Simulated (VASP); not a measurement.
**VASP 6.6.1 run: KCaF3**

INCAR

```
ISIF = 2
IBRION = -1
LMAXMIX = 6
SIGMA = 0.2
LCHARG = .FALSE.
LASPH = .TRUE.
ISMEAR = -4
GGA = PE
LWAVE = .FALSE.
ENCUT = 520
PREC = Accurate
LREAL = .FALSE.
EDIFF = 1E-7
NSW = 0
NBANDS = 28
NELM = 89
```

KPOINTS

```
KPOINTS created by Atomic Simulation Environment
0
Gamma
6 6 6
0 0 0
```

POSCAR

```
K  Ca F
 1.0000000000000000
     4.4160245713000004    0.0000000000000000    0.0000000000000000
     0.0000000000000000    4.4160245713000004    0.0000000000000000
     0.0000000000000000    0.0000000000000000    4.2446828180000002
 K   Ca  F
   1   1   3
Cartesian
  2.2080122856499997  2.2080122856499997  2.1223414090000001
  0.0000000000000000  0.0000000000000000  0.0000000000000000
  0.0000000000000000  2.2080122856499997  0.0000000000000000
  0.0000000000000000  0.0000000000000000  2.1223414090000001
  2.2080122856499997  0.0000000000000000  0.0000000000000000
```

The recommended PBE PAW datasets give the neutral cell 40 valence electrons.

Command

```
mpirun -np 1 vasp_std
```

OSZICAR

```
N       E                     dE             d eps       ncg     rms          rms(c)
DAV:   1     0.373305956669E+03    0.37331E+03   -0.21618E+04  2240   0.140E+03
DAV:   2    -0.545228250380E+01   -0.37876E+03   -0.37133E+03  2724   0.394E+02
DAV:   3    -0.270345792006E+02   -0.21582E+02   -0.21511E+02  2992   0.962E+01
DAV:   4    -0.283645538529E+02   -0.13300E+01   -0.13280E+01  3904   0.143E+01
DAV:   5    -0.283718993556E+02   -0.73455E-02   -0.73452E-02  2868   0.136E+00    0.100E+01
DAV:   6    -0.256423522203E+02    0.27295E+01   -0.10968E+01  2512   0.190E+01    0.391E+00
DAV:   7    -0.255294771753E+02    0.11288E+00   -0.53774E-01  3404   0.493E+00    0.238E+00
DAV:   8    -0.254522071305E+02    0.77270E-01   -0.22013E-01  2944   0.406E+00    0.481E-01
DAV:   9    -0.254512021294E+02    0.10050E-02   -0.45184E-02  3280   0.144E+00    0.231E-01
DAV:  10    -0.254515547545E+02   -0.35263E-03   -0.42056E-03  3068   0.428E-01    0.100E-01
DAV:  11    -0.254515704835E+02   -0.15729E-04   -0.29873E-04  3308   0.150E-01    0.476E-02
DAV:  12    -0.254516021681E+02   -0.31685E-04   -0.74610E-05  3040   0.524E-02    0.496E-03
DAV:  13    -0.254516031913E+02   -0.10232E-05   -0.55143E-06  2952   0.160E-02    0.583E-03
DAV:  14    -0.254516026445E+02    0.54682E-06   -0.25679E-06  2812   0.990E-03    0.694E-04
DAV:  15    -0.254516026546E+02   -0.10055E-07   -0.68340E-08  2352   0.204E-03
   1 F= -.25451603E+02 E0= -.25451603E+02  d E =0.000000E+00
```

From OUTCAR

```
k-points           NKPTS =     40   k-points in BZ     NKDIM =     40   number of bands    NBANDS=     28

   NELECT =      40.0000    total number of electrons

   dimension x,y,z NGX =    36 NGY =   36 NGZ =   32
   dimension x,y,z NGXF=    72 NGYF=   72 NGZF=   64

  energy-cutoff  :      520.00
  volume of cell :       82.78
      direct lattice vectors                 reciprocal lattice vectors
     4.416024571  0.000000000  0.000000000     0.226448015  0.000000000  0.000000000
     0.000000000  4.416024571  0.000000000     0.000000000  0.226448015  0.000000000
     0.000000000  0.000000000  4.244682818     0.000000000  0.000000000  0.235588863

 k-points in reciprocal lattice and weights: KPOINTS created by Atomic Simulation Env
   0.00000000  0.00000000  0.00000000       0.005
   0.16666667  0.00000000  0.00000000       0.019
   0.33333333  0.00000000  0.00000000       0.019
   0.50000000  0.00000000  0.00000000       0.009
   0.16666667  0.16666667  0.00000000       0.019
   0.33333333  0.16666667  0.00000000       0.037
   0.50000000  0.16666667  0.00000000       0.019
   0.33333333  0.33333333  0.00000000       0.019
   ...

 E-fermi :  -2.3028

 k-point     1 :       0.0000    0.0000    0.0000
  band No.  band energies     occupation
      1     -37.2970      2.00000
      2     -28.8110      2.00000
      3     -21.6690      2.00000
      4     -21.4715      2.00000
      5     -21.4136      2.00000
      6     -18.5648      2.00000
      7     -18.4952      2.00000
      8     -18.4952      2.00000
      9     -12.2747      2.00000
     10     -12.2747      2.00000
     11     -12.2581      2.00000
     12      -3.2295      2.00000
     13      -3.2295      2.00000
     14      -3.0797      2.00000
     15      -2.7613      2.00000
     16      -2.7613      2.00000
     17      -2.6739      2.00000
     18      -2.4289      2.00000
     19      -2.4289      2.00000
     20      -2.3948      2.00000
     21       4.2069      0.00000
     22       6.7709      0.00000
     23       6.9294      0.00000
     24       6.9294      0.00000
     25       6.9538      0.00000
     26       7.0016      0.00000
     27       9.3578      0.00000
     28       9.5516      0.00000

 k-point     2 :       0.1667    0.0000    0.0000
  band No.  band energies     occupation
      1     -37.2953      2.00000
      2     -28.8099      2.00000
      3     -21.6759      2.00000
      4     -21.5747      2.00000
      5     -21.4401      2.00000
      6     -18.5633      2.00000
      7     -18.4936      2.00000
      8     -18.2844      2.00000
      9     -12.2783      2.00000
     10     -12.2727      2.00000
     11     -12.2558      2.00000
     12      -3.3129      2.00000
     13      -3.2235      2.00000
     14      -3.0722      2.00000
     15      -2.8077      2.00000
     16      -2.7984      2.00000
     17      -2.7179      2.00000
     18      -2.6914      2.00000
     19      -2.4542      2.00000
     20      -2.4160      2.00000
     21       4.5754      0.00000
     22       6.9675      0.00000
     23       7.0138      0.00000
     24       7.1197      0.00000
     25       7.1315      0.00000
     26       7.1738      0.00000
     27       9.4319      0.00000
     28       9.7174      0.00000

 ...

  Total        1.7263544      1.7263544      4.4482256      0.0000000      0.0000000      0.0000000
  in kB       33.4142969     33.4142969     86.0972310      0.0000000      0.0000000      0.0000000
  external PRESSURE =      50.9752750 kB  Pullay stress =       0.0000000 kB

 POSITION                                       TOTAL-FORCE (eV/Angst)
 -----------------------------------------------------------------------------------
      2.20801      2.20801      2.12234         0.000000      0.000000      0.000000
      0.00000      0.00000      0.00000         0.000000      0.000000      0.000000
      0.00000      2.20801      0.00000         0.000000      0.000000      0.000000
      0.00000      0.00000      2.12234         0.000000      0.000000      0.000000
      2.20801      0.00000      0.00000         0.000000      0.000000      0.000000
 -----------------------------------------------------------------------------------
    total drift:                                0.000000      0.000000     -0.000000

  FREE ENERGIE OF THE ION-ELECTRON SYSTEM (eV)
  ---------------------------------------------------
  free  energy   TOTEN  =       -25.4516026546 eV

  energy  without entropy=      -25.4516026546  energy(sigma->0) =      -25.45160265
```

It converged. Results: gap between bands v and c on the k mesh 6.51 eV; least direct gap on the k mesh 6.60 eV; pressure 5.1 GPa. Band v is the last that the valence electrons fill when counted band by band, and c is the next.

On sound settings PBE gives a gap of 6.51 eV on its mesh and a pressure of 5.1 GPa for the intended cell.

The run took about 84 s on one core of a shared host (Intel Xeon Platinum 8488C) and held 0.24 GiB at most.
